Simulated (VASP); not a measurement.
# CdAu (Pm-3m) in VASP: notebook

CdAu is run at these levels: r2SCAN; tasks: relaxation of the atoms.

Program: VASP 6.6.1. These are calculated values, not measurements. Logs are shortened: lines on timing, memory, paths and dates and some standing lists are left out, and cuts for length are marked.

### 1 The cell of the first run

Symmetry: Pm-3m, No. 221, cubic system. The conventional cell has a = 3.329 Å, b = 3.329 Å, c = 3.329 Å, α = 90.00°, β = 90.00°, γ = 90.00°. Cd (site symmetry m-3m) has 8 Au at 2.88 Å and 6 Cd at 3.33 Å within 3.8 Å. Au (site symmetry m-3m) has 8 Cd at 2.88 Å and 6 Au at 3.33 Å within 3.8 Å.

### 2 Relaxation of the atoms, r2SCAN

POSCAR

```
CdAu
1.0
    3.3294800700      0.0000000000      0.0000000000
    0.0000000000      3.3294800700      0.0000000000
    0.0000000000      0.0000000000      3.3294800700
Cd Au
1 1
Direct
    0.5000000000      0.5000000000      0.5000000000
    0.0000000000      0.0000000000      0.0000000000
```

INCAR.step1

```
PREC = Accurate ; ENCUT = 520
ISMEAR = -1 ; SIGMA = 0.1
LREAL = False ; LASPH = True
NELM = 60 ; GGA = PE
ALGO = Normal ; EDIFF = 1E-4
LWAVE = True ; LCHARG = False
```

INCAR.step2

```
PREC = Accurate ; ENCUT = 520
EDIFF = 1E-7 ; ISMEAR = -1
SIGMA = 0.1 ; LREAL = False
LASPH = True ; NELM = 60
ALGO = Normal ; ISIF = 2
LWAVE = False ; LCHARG = False
METAGGA = R2SCAN ; LMIXTAU = True
IBRION = 2 ; NSW = 50
EDIFFG = -0.01 ; ISTART = 1
```

KPOINTS

```
Automatic mesh
0
Gamma
  10 10 10
```

Potentials or basis: VASP PAW PBE potentials, release 64 (Cd, Au).

Run with:

```
> cat potpaw_PBE.64/Cd/POTCAR potpaw_PBE.64/Au/POTCAR > POTCAR
> cp INCAR.step1 INCAR
> mpirun -np 1 vasp_std > vasp.out
> cp INCAR.step2 INCAR
> mpirun -np 1 vasp_std > vasp.out
```

OUTCAR:

```text
PREC = Accurate
   ENCUT = 520
   EDIFF = 1E-7
   ISMEAR = -1
   LREAL = False
   LASPH = True
   NELM = 60
   ISIF = 2
   METAGGA = R2SCAN
   IBRION = 2
   NSW = 50
   EDIFFG = -0.01
   ISTART = 1

 ion  position               nearest neighbor table
   1  0.500  0.500  0.500-   2 2.88   2 2.88   2 2.88   2 2.88   2 2.88   2 2.88   2 2.88   2 2.88

   2  0.000  0.000  0.000-   1 2.88   1 2.88   1 2.88   1 2.88   1 2.88   1 2.88   1 2.88   1 2.88

  LATTYP: Found a simple cubic cell.
 ALAT       =     3.3294800700

  Lattice vectors:

 A1 = (   3.3294800700,   0.0000000000,   0.0000000000)
 A2 = (   0.0000000000,   3.3294800700,   0.0000000000)
 A3 = (   0.0000000000,   0.0000000000,   3.3294800700)

Analysis of symmetry for initial positions (statically):
=====================================================================
 Subroutine PRICEL returns:
 Original cell was already a primitive cell.

 Routine SETGRP: Setting up the symmetry group for a
 simple cubic supercell.

 Subroutine GETGRP returns: Found 48 space group operations
 (whereof 48 operations were pure point group operations)
 out of a pool of 48 trial point group operations.

The static configuration has the point symmetry O_h .

Analysis of symmetry for dynamics (positions and initial velocities):
=====================================================================
 Subroutine PRICEL returns:
 Original cell was already a primitive cell.

 Routine SETGRP: Setting up the symmetry group for a
 simple cubic supercell.

 Subroutine GETGRP returns: Found 48 space group operations
 (whereof 48 operations were pure point group operations)
 out of a pool of 48 trial point group operations.

The dynamic configuration has the point symmetry O_h .

 Subroutine INISYM returns: Found 48 space group operations
 (whereof 48 operations are pure point group operations),
 and found     1 'primitive' translations

----------------------------------------------------------------------------------------

                                     Primitive cell

  volume of cell :      36.9087

  direct lattice vectors                    reciprocal lattice vectors
     3.329480070  0.000000000  0.000000000     0.300347195  0.000000000  0.000000000
     0.000000000  3.329480070  0.000000000     0.000000000  0.300347195  0.000000000
     0.000000000  0.000000000  3.329480070     0.000000000  0.000000000  0.300347195

  length of vectors
     3.329480070  3.329480070  3.329480070     0.300347195  0.300347195  0.300347195

  position of ions in fractional coordinates (direct lattice)
     0.500000000  0.500000000  0.500000000
     0.000000000  0.000000000  0.000000000

  ion indices of the primitive-cell ions
   primitive index   ion index
                 1           1
                 2           2

----------------------------------------------------------------------------------------

 KPOINTS: Automatic mesh

Automatic generation of k-mesh.
 Grid dimensions read from file:
 generate k-points for:   10   10   10

 Generating k-lattice:

  Cartesian coordinates                     Fractional coordinates (reciprocal lattice)
     0.030034720  0.000000000  0.000000000     0.100000000  0.000000000  0.000000000
     0.000000000  0.030034720  0.000000000     0.000000000  0.100000000  0.000000000
     0.000000000  0.000000000  0.030034720     0.000000000  0.000000000  0.100000000

  Length of vectors
     0.030034720  0.030034720  0.030034720

  Shift w.r.t. Gamma in fractional coordinates (k-lattice)
     0.000000000  0.000000000  0.000000000

 Subroutine IBZKPT returns following result:
 ===========================================

 Found     56 irreducible k-points:

 Following reciprocal coordinates:
            Coordinates               Weight
  0.000000  0.000000  0.000000      1.000000
  0.100000  0.000000  0.000000      6.000000
  0.200000  0.000000  0.000000      6.000000
  0.300000  0.000000  0.000000      6.000000
  0.400000  0.000000  0.000000      6.000000
  0.500000  0.000000  0.000000      3.000000
[... 16 lines left out ...]
  0.200000  0.100000  0.100000     24.000000
  0.300000  0.100000  0.100000     24.000000
 [... further k-points ...]
   k-points           NKPTS =     56   k-points in BZ     NKDIM =     56   number of bands    NBANDS=     15
   number of dos      NEDOS =    301   number of ions     NIONS =      2
   total plane-waves  NPLWV =  21952
   dimension x,y,z NGX =    28 NGY =   28 NGZ =   28
   dimension x,y,z NGXF=    56 NGYF=   56 NGZF=   56
   ions per type =               1   1
   NGX,Y,Z   is equivalent  to a cutoff of  13.98, 13.98, 13.98 a.u.
   NGXF,Y,Z  is equivalent  to a cutoff of  27.96, 27.96, 27.96 a.u.
 SYSTEM =  unknown system
   PREC   = accura    normal or accurate (medium, high low for compatibility)
   ISTART =      1    job   : 0-new  1-cont  2-samecut
   ICHARG =      0    charge: 1-file 2-atom 10-const
   ISPIN  =      1    spin polarized calculation?
   LNONCOLLINEAR =      F non collinear calculations
   LSORBIT =      F    spin-orbit coupling
   LASPH  =      T    aspherical Exc in radial PAW
   ENCUT  =  520.0 eV  38.22 Ry    6.18 a.u.   6.19  6.19  6.19*2*pi/ulx,y,z
   NELM   =     60;   NELMIN=  2; NELMDL=  0     # of ELM steps
   EDIFF  = 0.1E-06   stopping-criterion for ELM
   LREAL  =      F    real-space projection
   EDIFFG = -.1E-01   stopping-criterion for IOM
   NSW    =     50    number of steps for IOM
   IBRION =      2    ionic relax: 0-MD 1-quasi-New 2-CG
   NFREE  =      1    steps in history (QN), initial steepest desc. (CG)
   ISIF   =      2    stress and relaxation
   ISYM   =      2    0-nonsym 1-usesym 2-fastsym
   POTIM  = 0.5000    time-step for ionic-motion
   TEBEG  =    0.0;   TEEND  =   0.0 temperature during run
   PSTRESS=    0.0 pullay stress
   NELECT =      23.0000    total number of electrons
   NUPDOWN=      -1.0000    fix difference up-down
   EMIN   =  10.00;   EMAX   =-10.00  energy-range for DOS
   EFERMI =   0.00;   METHOD = LEGACY
   ISMEAR =    -1;   SIGMA  =   0.10  broadening in eV -4-tet -1-fermi 0-gaus
   EFERMI_NEDOS =   21; number of points for ismear=-14 and -15
   IALGO  =     38    algorithm
   IMIX   =      4    mixing-type and parameters
     AMIX     =   0.40;   BMIX     =  1.00
     AMIX_MAG =   1.60;   BMIX_MAG =  1.00
  volume/ion in A,a.u.               =      18.45       124.54
  Fermi-wavevector in a.u.,A,eV,Ry     =   1.398324  2.642448 26.603593  1.955309
  Thomas-Fermi vector in A             =   2.521493
   LORBIT       =      0    0 simple, 1 ext, 2 COOP (PROOUT), +10 PAW based schemes
   METAGGA = R2SCAN    functional components
   LHFCALC =     F    Hartree Fock is set to
   AEXX    =    0.0000 exact exchange contribution
   IVDW    =     0    specifies the selected vdW correction
   LEPSILON=     F    determine dielectric tensor
   LRPA    =     F    only Hartree local field effects (RPA)
 conjugate gradient relaxation of ions
 non-spin polarized calculation
  energy-cutoff  :      520.00
  volume of cell :       36.91
 maximum number of plane-waves:      1021
 NGX is ok and might be reduce to    28
   NGX = 13   NGY = 13   NGZ = 13

 number of electron      23.0000004 magnetization

 Free energy of the ion-electron system (eV)
  ---------------------------------------------------
  ext. energy  EPLUGINS =         0.00000000
  ---------------------------------------------------
  free energy    TOTEN  =       -71.09099037 eV

  energy without entropy =      -71.07543519  energy(sigma->0) =      -71.08321278

 E-fermi :   6.2336     XC(G=0): -12.9261

 val. band max:        6.0014875617   @ k =   0.3000   0.1000   0.0000
 cond. band min:       6.2397868109   @ k =   0.3000   0.1000   0.1000
 fundamental gap:      0.2382992492
 Fermi energy:         6.2335544889

 k-point     1 :       0.0000    0.0000    0.0000
  band No.  band energies     occupation
      1      -3.7703      2.00000
      2      -3.7288      2.00000
      3      -3.7288      2.00000
      4      -2.9821      2.00000
      5      -2.9821      2.00000
      6      -2.9821      2.00000
      7       0.9305      2.00000
      8       0.9305      2.00000
      9       2.2913      2.00000
     10       2.2913      2.00000
     11       2.2913      2.00000
     12      11.3376      0.00000
     13      11.3376      0.00000
     14      11.3376      0.00000
     15      14.8591      0.00000

 k-point     2 :       0.1000    0.0000    0.0000
  band No.  band energies     occupation
      1      -3.7035      2.00000
      2      -3.6787      2.00000
      3      -3.5941      2.00000
      4      -2.9930      2.00000
      5      -2.9930      2.00000
      6      -2.9682      2.00000
      7       0.9029      2.00000
      8       0.9776      2.00000
      9       2.1819      2.00000
     10       2.1819      2.00000
     11       2.2710      2.00000
     12      10.0382      0.00000
     13      11.6616      0.00000
     14      11.6616      0.00000
     15      15.6353      0.00000

 k-point     3 :       0.2000    0.0000    0.0000
  band No.  band energies     occupation
      1      -3.6357      2.00000
      2      -3.5395      2.00000
      3      -3.0868      2.00000
      4      -3.0212      2.00000
      5      -3.0212      2.00000
      6      -2.9312      2.00000
      7       0.8288      2.00000
      8       1.1037      2.00000
      9       1.9149      2.00000
     10       1.9149      2.00000
     11       2.2173      2.00000
     12       7.8576      0.00000
     13      12.5690      0.00000
     14      12.5690      0.00000
     15      16.2549      0.00000

 k-point     4 :       0.3000    0.0000    0.0000
  band No.  band energies     occupation
      1      -3.5482      2.00000
      2      -3.3659      2.00000
      3      -3.0554      2.00000
      4      -3.0554      2.00000
      5      -2.8845      2.00000
      6      -2.2951      2.00000
      7       0.7332      2.00000
      8       1.2579      2.00000
      9       1.6166      2.00000
     10       1.6166      2.00000
     11       2.1499      2.00000
     12       5.7601      1.98258
     13      13.9226      0.00000
     14      13.9226      0.00000
     15      16.5638      0.00000
[... 307 lines left out ...]
 k-point    22 :       0.1000    0.1000    0.1000
  band No.  band energies     occupation
      1      -3.6083      2.00000
      2      -3.6083      2.00000
      3      -3.3428      2.00000
      4      -3.0268      2.00000
      5      -3.0268      2.00000
      6      -2.8661      2.00000
      7       0.9732      2.00000
      8       0.9732      2.00000
      9       1.9123      2.00000
     10       2.1526      2.00000
     11       2.1526      2.00000
     12      10.1793      0.00000
     13      10.8707      0.00000
     14      10.8707      0.00000
     15      17.5649      0.00000

 k-point    23 :       0.2000    0.1000    0.1000
  band No.  band energies     occupation
      1      -3.5515      2.00000
      2      -3.4655      2.00000
      3      -3.2074      2.00000
      4      -3.0595      2.00000
      5      -3.0048      2.00000
      6      -2.5620      2.00000
      7       0.9270      2.00000
      8       1.1131      2.00000
      9       1.7116      2.00000
     10       1.8765      2.00000
     11       2.1550      2.00000
     12       8.3710      0.00000
     13      11.1389      0.00000
     14      11.7074      0.00000
     15      18.3952      0.00000

 k-point    24 :       0.3000    0.1000    0.1000
  band No.  band energies     occupation
      1      -3.4783      2.00000
      2      -3.3007      2.00000
      3      -3.2279      2.00000
      4      -3.0998      2.00000
      5      -2.9562      2.00000
      6      -1.8477      2.00000
      7       0.8689      2.00000
      8       1.1693      2.00000
      9       1.5680      2.00000
     10       1.6637      2.00000
     11       2.1216      2.00000
     12       6.2398      0.96885
     13      12.1035      0.00000
     14      12.9201      0.00000
     15      18.4068      0.00000

 [... further k-points ...]
[... 5 lines left out ...]
  --------------------------------------------------------------------------------------
  -------------------------------------------------------------------------------------
  Total        0.6755950      0.6755950      0.6755950      0.0000000      0.0000000     -0.0000000
  in kB       29.3270084     29.3270084     29.3270084      0.0000000      0.0000000     -0.0000000
  external PRESSURE =      29.3270084 kB  Pullay stress =       0.0000000 kB

 VOLUME and BASIS-vectors are now :
 -----------------------------------------------------------------------------
  energy-cutoff  :      520.00
  volume of cell :       36.91
      direct lattice vectors                 reciprocal lattice vectors
     3.329480070  0.000000000  0.000000000     0.300347195  0.000000000  0.000000000
     0.000000000  3.329480070  0.000000000     0.000000000  0.300347195  0.000000000
     0.000000000  0.000000000  3.329480070     0.000000000  0.000000000  0.300347195

 POSITION                                       TOTAL-FORCE (eV/Angst)
 -----------------------------------------------------------------------------------
      1.66474      1.66474      1.66474         0.000000      0.000000      0.000000
      0.00000      0.00000      0.00000         0.000000      0.000000      0.000000
 -----------------------------------------------------------------------------------
    total drift:                                0.000000      0.000000      0.000000

  FREE ENERGIE OF THE ION-ELECTRON SYSTEM (eV)
  ---------------------------------------------------
  free  energy   TOTEN  =       -71.0909903720 eV

  energy  without entropy=      -71.0754351926  energy(sigma->0) =      -71.08321278

 reached required accuracy - stopping structural energy minimisation
```

Wall time 81 s (1 thread of Intel Xeon 8259CL, shared host); peak memory 0.19 GiB.

Results:

| Property | Result |
| --- | --- |
| Free energy | -71.0910 eV |
| Pressure after relaxing | 2.9 GPa |
| Band gap on the k mesh | zero (an odd number of electrons rules out a gap without spin polarisation) |

Final structure:
```cif
data_structure
_symmetry_space_group_name_H-M 'P 1'
_symmetry_Int_Tables_number 1
_cell_length_a 3.3295
_cell_length_b 3.3295
_cell_length_c 3.3295
_cell_angle_alpha 90.000
_cell_angle_beta 90.000
_cell_angle_gamma 90.000
_cell_volume 36.91
loop_
_atom_site_label
_atom_site_type_symbol
_atom_site_fract_x
_atom_site_fract_y
_atom_site_fract_z
_atom_site_occupancy
Cd1 Cd 0.50000 0.50000 0.50000 1
Au1 Au 0.00000 0.00000 0.00000 1
```

Caveat: the relaxation stopped at its first step, so nothing moved; the PAW data sets were made with another functional, which shifts forces and pressure a little; spin-orbit coupling is left out, which moves the levels of the heavy elements.

### 3 Relaxation of the atoms, r2SCAN

This run uses another cell than the first one, of 18.83 Å³/atom.

POSCAR

```
CdAu
1.0
    3.3519772400      0.0000000000      0.0000000000
    0.0000000000      3.3519772400      0.0000000000
    0.0000000000      0.0000000000      3.3519772400
Cd Au
1 1
Direct
    0.5000000000      0.5000000000      0.5000000000
    0.0000000000      0.0000000000      0.0000000000
```

INCAR.step1

```
SYSTEM = CdAu
  PREC = Accurate
  ENCUT = 520
  ISMEAR = -1
  SIGMA = 0.1
  LREAL = .FALSE.
  LASPH = .TRUE.
  NELM = 100
  GGA = PE
  ALGO = Normal
  EDIFF = 1E-4
  LWAVE = .TRUE.
  LCHARG = .FALSE.
```

INCAR.step2

```
SYSTEM = CdAu
  PREC = Accurate
  ENCUT = 520
  EDIFF = 1E-6
  ISMEAR = -1
  SIGMA = 0.1
  LREAL = .FALSE.
  LASPH = .TRUE.
  NELM = 100
  ALGO = Normal
  ISIF = 2
  LWAVE = .FALSE.
  LCHARG = .FALSE.
  METAGGA = R2SCAN
  LMIXTAU = .TRUE.
  IBRION = 2
  NSW = 50
  EDIFFG = -0.01
  ISTART = 1
```

KPOINTS

```
regular mesh
0
G
  10 10 10
  0 0 0
```

Potentials or basis: VASP PAW PBE potentials, release 64 (Cd, Au).

Run with:

```
> cat potpaw_PBE.64/Cd/POTCAR potpaw_PBE.64/Au/POTCAR > POTCAR
> cp INCAR.step1 INCAR
> mpirun -np 1 vasp_std > vasp.out
> cp INCAR.step2 INCAR
> mpirun -np 1 vasp_std > vasp.out
```

It took 83 s on 1 thread of Intel Xeon 8259CL, shared host; peak memory 0.19 GiB.

It converged, with:

| Quantity | Value |
| --- | --- |
| Free energy | -71.0994 eV |
| Pressure after relaxing | 0.6 GPa |
| Band gap on the k mesh | zero (an odd number of electrons rules out a gap without spin polarisation) |

Final structure:
```
Cd Au
1.0
     3.35198    0.00000    0.00000
     0.00000    3.35198    0.00000
     0.00000    0.00000    3.35198
Cd Au
1 1
Direct
  0.50000 0.50000 0.50000
  0.00000 0.00000 0.00000
```

Levels at points of the mesh, in eV from the Fermi level:
```csv
k point,band 9,band 10,band 11,band 12,band 13,band 14
"(0.00, 0.00, 0.00)",-3.90,-3.90,-3.90,5.08,5.08,5.08
"(0.50, 0.00, 0.00)",-4.83,-4.83,-4.10,-2.83,10.76,10.76
"(0.50, 0.50, 0.00)",-4.09,-3.49,-1.55,-1.55,0.29,2.52
"(0.50, 0.50, 0.50)",-3.46,-3.46,1.93,2.51,4.00,4.00
```

Caveat: the relaxation stopped at its first step, so nothing moved; the PAW data sets were made with another functional, which shifts forces and pressure a little; spin-orbit coupling is left out, which moves the levels of the heavy elements.

The gap in the log of VASP goes by the Fermi energy; the results here count the filled bands.